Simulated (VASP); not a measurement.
A run of VASP 6.6.1:

Contents of INCAR:

```
PREC = Accurate ; ENCUT = 520
EDIFF = 1E-6 ; ISMEAR = 0
SIGMA = 0.028999999999999998 ; LREAL = False
LASPH = True ; NELM = 100
ALGO = Fast ; ISIF = 2
LWAVE = False ; LCHARG = True
GGA = PE ; LELF = True
LVHAR = True ; NBANDS = 16
```

The input KPOINTS:

```
regular mesh
0
Gamma
  7 7 7
```

File POSCAR:

```
LaTe
1.0
    0.0000000000      3.2180000000      3.2180000000
    3.2180000000      0.0000000000      3.2180000000
    3.2180000000      3.2180000000      0.0000000000
La Te
1 1
Direct
    0.0000000000      0.0000000000      0.0000000000
    0.5000000000      0.5000000000      0.5000000000
```

Potentials or basis: VASP PAW PBE potentials, release 64 (La, Te).

The run is started by

```bash
$ cat potpaw_PBE.64/La/POTCAR potpaw_PBE.64/Te/POTCAR > POTCAR
$ mpirun -np 1 vasp_std > vasp.out
```

Hardware: 1 thread of AMD EPYC 7R43 64-Core Processor (Zen 3) (shared host).

Question: How long does it take, and how much memory?

Answer: Wall time 84 s on 1 thread of AMD EPYC 7R43 64-Core Processor (Zen 3), on a shared host, peak memory 0.18 GiB. Counts: scf iterations 25, k points 20.
